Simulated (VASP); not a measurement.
# TiRh (Pm-3m) in VASP: notebook, part 2 of 2

VASP 6.6.1. Earlier steps stand in the parts before.

## Step 4: Single point, PBEsol

This run uses another cell than the first one, of 15.12 Å³/atom, 1.064 times its volume.

The input, INCAR:

```
SYSTEM = TiRh
PREC     = Accurate       ! precision mode
ENCUT    = 520            ! plane-wave cutoff, eV
EDIFF    = 1E-6           ! SCF threshold, eV
ISMEAR   = -1             ! smearing method
SIGMA    = 0.15           ! smearing width, eV
LREAL    = .FALSE.        ! projectors in reciprocal space
LASPH    = .TRUE.         ! aspherical terms in the spheres
NELM     = 60             ! most SCF steps
ALGO     = Normal         ! electronic algorithm
ISIF     = 2              ! what is computed and relaxed
LWAVE    = .FALSE.        ! write WAVECAR
LCHARG   = .FALSE.        ! write CHGCAR
GGA      = PS             ! functional
NBANDS   = 20             ! bands
```

The input, KPOINTS:

```
Automatic mesh
0
G
  9 9 9
  0 0 0
```

The input, POSCAR:

```
TiRh
1.0
    3.1152020000      0.0000000000      0.0000000000
    0.0000000000      3.1152020000      0.0000000000
    0.0000000000      0.0000000000      3.1152020000
Ti Rh
1 1
Direct
    0.5000000000      0.5000000000      0.5000000000
    0.0000000000      0.0000000000      0.0000000000
```

Potentials or basis: VASP PAW PBE potentials, release 64 (Ti_sv, Rh_pv).

Command:

```
$ cat potpaw_PBE.64/Ti_sv/POTCAR potpaw_PBE.64/Rh_pv/POTCAR > POTCAR
$ mpirun -np 1 vasp_std > vasp.out
```

OUTCAR:

```text
SYSTEM = TiRh
   PREC = Accurate
   ENCUT = 520
   EDIFF = 1E-6
   ISMEAR = -1
   LREAL = .FALSE.
   LASPH = .TRUE.
   NELM = 60
   ISIF = 2
   GGA = PS

 ion  position               nearest neighbor table
   1  0.500  0.500  0.500-   2 2.70   2 2.70   2 2.70   2 2.70   2 2.70   2 2.70   2 2.70   2 2.70

   2  0.000  0.000  0.000-   1 2.70   1 2.70   1 2.70   1 2.70   1 2.70   1 2.70   1 2.70   1 2.70

  LATTYP: Found a simple cubic cell.
 ALAT       =     3.1152020000

  Lattice vectors:

 A1 = (   3.1152020000,   0.0000000000,   0.0000000000)
 A2 = (   0.0000000000,   3.1152020000,   0.0000000000)
 A3 = (   0.0000000000,   0.0000000000,   3.1152020000)

Analysis of symmetry for initial positions (statically):
=====================================================================
 Subroutine PRICEL returns:
 Original cell was already a primitive cell.

 Routine SETGRP: Setting up the symmetry group for a
 simple cubic supercell.

 Subroutine GETGRP returns: Found 48 space group operations
 (whereof 48 operations were pure point group operations)
 out of a pool of 48 trial point group operations.
[... 154 lines left out ...]

 Free energy of the ion-electron system (eV)
  ---------------------------------------------------
  ext. energy  EPLUGINS =         0.00000000
  ---------------------------------------------------
  free energy    TOTEN  =       -17.99025884 eV

  energy without entropy =      -17.79111538  energy(sigma->0) =      -17.89068711

 E-fermi :  10.5059     XC(G=0): -12.9667

 val. band max:       10.5003120581   @ k =   0.4444   0.3333   0.2222
 cond. band min:      10.5534421354   @ k =   0.4444   0.3333   0.1111
 fundamental gap:      0.0531300774
 Fermi energy:        10.5059078627

 k-point     1 :       0.0000    0.0000    0.0000
  band No.  band energies     occupation
      1     -46.8050      2.00000
      2     -36.2079      2.00000
      3     -36.2079      2.00000
      4     -36.2079      2.00000
      5     -23.0369      2.00000
      6     -23.0369      2.00000
[... 541 lines left out ...]
     19      14.3793      0.00000
     20      19.4962      0.00000

 [... further k-points ...]
[... 5 lines left out ...]
  --------------------------------------------------------------------------------------
  -------------------------------------------------------------------------------------
  Total       -1.4544337     -1.4544337     -1.4544337      0.0000000      0.0000000      0.0000000
  in kB      -77.0807408    -77.0807408    -77.0807408      0.0000000      0.0000000      0.0000000
  external PRESSURE =     -77.0807408 kB  Pullay stress =       0.0000000 kB

 VOLUME and BASIS-vectors are now :
 -----------------------------------------------------------------------------
  energy-cutoff  :      520.00
  volume of cell :       30.23
      direct lattice vectors                 reciprocal lattice vectors
     3.115202000  0.000000000  0.000000000     0.321006471  0.000000000  0.000000000
     0.000000000  3.115202000  0.000000000     0.000000000  0.321006471  0.000000000
     0.000000000  0.000000000  3.115202000     0.000000000  0.000000000  0.321006471

 POSITION                                       TOTAL-FORCE (eV/Angst)
 -----------------------------------------------------------------------------------
      1.55760      1.55760      1.55760         0.000000      0.000000      0.000000
      0.00000      0.00000      0.00000         0.000000      0.000000      0.000000
 -----------------------------------------------------------------------------------
    total drift:                                0.000000      0.000000     -0.000000

  FREE ENERGIE OF THE ION-ELECTRON SYSTEM (eV)
  ---------------------------------------------------
  free  energy   TOTEN  =       -17.9902588381 eV

  energy  without entropy=      -17.7911153794  energy(sigma->0) =      -17.89068711
```

stdout:

```text
POSCAR found type information on POSCAR TiRh
 POSCAR found :  2 types and       2 ions
 scaLAPACK will be used
 -----------------------------------------------------------------------------
|                                                                             |
|                                                                             |
|     You enforced a specific xc type in the INCAR file but a different       |
|     I HOPE YOU KNOW WHAT YOU ARE DOING!                                     |
|                                                                             |
 -----------------------------------------------------------------------------

 LDA part: xc-table for (Slater+PW92), standard interpolation
 POSCAR, INCAR and KPOINTS ok, starting setup
 FFT: planning ... GRIDC
 FFT: planning ... GRID_SOFT
 FFT: planning ... GRID
 WAVECAR not read
 entering main loop
```

It took 18 s on 1 thread of Intel Xeon Platinum 8488C (Sapphire Rapids), shared host; peak memory 0.15 GiB.

What came out:

```
Free energy            : -17.9903 eV
Pressure               : -7.7 GPa
Band gap on the k mesh : none (metal or under the smearing width)
```

Caveat: the PAW data sets were made with another functional, which shifts forces and pressure a little.

## Step 5: Single point, PBEsol

This run uses another cell than the first one, of 15.57 Å³/atom, 1.096 times its volume.

The input, INCAR:

```
ALGO     = Normal         # electronic algorithm
EDIFF    = 1E-7           # SCF threshold, eV
ENCUT    = 520            # plane-wave cutoff, eV
GGA      = PS             # functional
ISIF     = 2              # what is computed and relaxed
ISMEAR   = -1             # smearing method
LASPH    = T              # aspherical terms in the spheres
LCHARG   = F              # write CHGCAR
LREAL    = F              # projectors in reciprocal space
LWAVE    = F              # write WAVECAR
NBANDS   = 20             # bands
NELM     = 100            # most SCF steps
PREC     = Accurate       # precision mode
SIGMA    = 0.15           # smearing width, eV
```

The input, KPOINTS:

```
k-points
0
Gamma
  9 9 9
```

The input, POSCAR:

```
TiRh
1.0
    3.1460475902      0.0000000000      0.0000000000
    0.0000000000      3.1460475902      0.0000000000
    0.0000000000      0.0000000000      3.1460475902
Ti Rh
1 1
Direct
    0.5000000000      0.5000000000      0.5000000000
    0.0000000000      0.0000000000      0.0000000000
```

Command:

```
$ cat potpaw_PBE.64/Ti_sv/POTCAR potpaw_PBE.64/Rh_pv/POTCAR > POTCAR
$ mpirun -np 1 vasp_std > vasp.out
```

Run time: 16 s. Hardware: 1 thread of Intel Xeon Platinum 8488C (Sapphire Rapids), shared host; peak memory 0.15 GiB.

It converged, with:

```yaml
Free_energy: -17.9338 eV
Pressure: -12.3 GPa
Band_gap_on_the_k_mesh: none (metal or under the smearing width)
```

Levels at points of the mesh, in eV from the Fermi level:
```
           k point  band 10  band 11  band 12  band 13  band 14  band 15  band 16  band 17
(0.00, 0.00, 0.00)    -4.91    -2.22    -2.22    -2.22     0.79     0.79     2.38     2.38
```

Caveat: the PAW data sets were made with another functional, which shifts forces and pressure a little.

## Step 6: Single point, PBEsol

This run uses another cell than the first one, of 16.02 Å³/atom, 1.128 times its volume.

The input, INCAR:

```
SYSTEM = TiRh
PREC     = Accurate       ! precision mode
ENCUT    = 520            ! plane-wave cutoff, eV
EDIFF    = 1E-6           ! SCF threshold, eV
ISMEAR   = -1             ! smearing method
SIGMA    = 0.15           ! smearing width, eV
LREAL    = .FALSE.        ! projectors in reciprocal space
LASPH    = .TRUE.         ! aspherical terms in the spheres
NELM     = 60             ! most SCF steps
ALGO     = Normal         ! electronic algorithm
ISIF     = 2              ! what is computed and relaxed
LWAVE    = .FALSE.        ! write WAVECAR
LCHARG   = .FALSE.        ! write CHGCAR
GGA      = PS             ! functional
NBANDS   = 20             ! bands
```

The input, KPOINTS:

```
Automatic mesh
0
G
  9 9 9
  0 0 0
```

The input, POSCAR:

```
TiRh
1.0
    3.1762999036      0.0000000000      0.0000000000
    0.0000000000      3.1762999036      0.0000000000
    0.0000000000      0.0000000000      3.1762999036
Ti Rh
1 1
Direct
    0.5000000000      0.5000000000      0.5000000000
    0.0000000000      0.0000000000      0.0000000000
```

Potentials or basis: VASP PAW PBE potentials, release 64 (Ti_sv, Rh_pv).

Command:

```
$ cat potpaw_PBE.64/Ti_sv/POTCAR potpaw_PBE.64/Rh_pv/POTCAR > POTCAR
$ mpirun -np 1 vasp_std > vasp.out
```

OUTCAR:

```text
SYSTEM = TiRh
   PREC = Accurate
   ENCUT = 520
   EDIFF = 1E-6
   ISMEAR = -1
   LREAL = .FALSE.
   LASPH = .TRUE.
   NELM = 60
   ISIF = 2
   GGA = PS

 ion  position               nearest neighbor table
   1  0.500  0.500  0.500-   2 2.75   2 2.75   2 2.75   2 2.75   2 2.75   2 2.75   2 2.75   2 2.75

   2  0.000  0.000  0.000-   1 2.75   1 2.75   1 2.75   1 2.75   1 2.75   1 2.75   1 2.75   1 2.75

  LATTYP: Found a simple cubic cell.
 ALAT       =     3.1762999036

  Lattice vectors:

 A1 = (   3.1762999036,   0.0000000000,   0.0000000000)
 A2 = (   0.0000000000,   3.1762999036,   0.0000000000)
 A3 = (   0.0000000000,   0.0000000000,   3.1762999036)

Analysis of symmetry for initial positions (statically):
=====================================================================
 Subroutine PRICEL returns:
 Original cell was already a primitive cell.

 Routine SETGRP: Setting up the symmetry group for a
 simple cubic supercell.

 Subroutine GETGRP returns: Found 48 space group operations
 (whereof 48 operations were pure point group operations)
 out of a pool of 48 trial point group operations.
[... 154 lines left out ...]

 Free energy of the ion-electron system (eV)
  ---------------------------------------------------
  ext. energy  EPLUGINS =         0.00000000
  ---------------------------------------------------
  free energy    TOTEN  =       -17.85295691 eV

  energy without entropy =      -17.64397955  energy(sigma->0) =      -17.74846823

 E-fermi :   9.6650     XC(G=0): -12.6388

 val. band max:        9.6492294505   @ k =   0.4444   0.3333   0.2222
 cond. band min:       9.6780625598   @ k =   0.3333   0.1111   0.1111
 fundamental gap:      0.0288331092
 Fermi energy:         9.6650201440

 k-point     1 :       0.0000    0.0000    0.0000
  band No.  band energies     occupation
      1     -47.7252      2.00000
      2     -36.8876      2.00000
      3     -36.8876      2.00000
      4     -36.8876      2.00000
      5     -23.9621      2.00000
      6     -23.9621      2.00000
[... 541 lines left out ...]
     19      13.2707      0.00000
     20      18.0980      0.00000

 [... further k-points ...]
[... 5 lines left out ...]
  --------------------------------------------------------------------------------------
  -------------------------------------------------------------------------------------
  Total       -3.2700007     -3.2700007     -3.2700007      0.0000000     -0.0000000     -0.0000000
  in kB     -163.4910286   -163.4910286   -163.4910286      0.0000000     -0.0000000     -0.0000000
  external PRESSURE =    -163.4910286 kB  Pullay stress =       0.0000000 kB

 VOLUME and BASIS-vectors are now :
 -----------------------------------------------------------------------------
  energy-cutoff  :      520.00
  volume of cell :       32.05
      direct lattice vectors                 reciprocal lattice vectors
     3.176299904  0.000000000  0.000000000     0.314831732  0.000000000  0.000000000
     0.000000000  3.176299904  0.000000000     0.000000000  0.314831732  0.000000000
     0.000000000  0.000000000  3.176299904     0.000000000  0.000000000  0.314831732

 POSITION                                       TOTAL-FORCE (eV/Angst)
 -----------------------------------------------------------------------------------
      1.58815      1.58815      1.58815         0.000000      0.000000      0.000000
      0.00000      0.00000      0.00000         0.000000      0.000000      0.000000
 -----------------------------------------------------------------------------------
    total drift:                                0.000000      0.000000     -0.000000

  FREE ENERGIE OF THE ION-ELECTRON SYSTEM (eV)
  ---------------------------------------------------
  free  energy   TOTEN  =       -17.8529569083 eV

  energy  without entropy=      -17.6439795543  energy(sigma->0) =      -17.74846823
```

It took 18 s on 1 thread of Intel Xeon Platinum 8488C (Sapphire Rapids), shared host; peak memory 0.15 GiB.

Results:

| Property | Result |
| --- | --- |
| Free energy | -17.8530 eV |
| Pressure | -16.3 GPa |
| Band gap on the k mesh | none (metal or under the smearing width) |

Levels at points of the mesh, in eV from the Fermi level:
```
           k point  band 9  band 10  band 11  band 12  band 13  band 14  band 15  band 16  band 17  band 18
(0.00, 0.00, 0.00)   -4.70    -4.70    -2.13    -2.13    -2.13     0.77     0.77     2.29     2.29     2.29
```

Caveat: so large a pressure means that the cell lies far from this level's equilibrium, or that cutoff or potentials fall short; the potentials were made for another functional, which shifts forces and pressure.

## Step 7: Summary

| cell | gap on the mesh (eV) | pressure (GPa) |
| --- | --- | --- |
| Pm-3m, 14.21 Å³/atom | none | 4.5 |
| Pm-3m, 14.66 Å³/atom | none | -2.1 |
| Pm-3m, 15.12 Å³/atom | none | -7.7 |
| Pm-3m, 15.57 Å³/atom | none | -12.3 |
| Pm-3m, 16.02 Å³/atom | none | -16.3 |

Alike in all rows: task single point; level PBEsol; potentials or basis VASP PAW PBE potentials, release 64 (Ti_sv, Rh_pv); no spin polarisation; k mesh 9 × 9 × 9; cutoff (eV) 520; smearing fermi-dirac 0.15 eV.

Every run on the cell as given and a fine mesh finds a metal.

Caveats: the PAW data sets were made with another functional, which shifts forces and pressure a little (some runs); so large a pressure means that the cell lies far from this level's equilibrium, or that cutoff or potentials fall short (some runs); the potentials were made for another functional, which shifts forces and pressure (some runs).

Absolute energies hang on the potentials; compare differences alone.
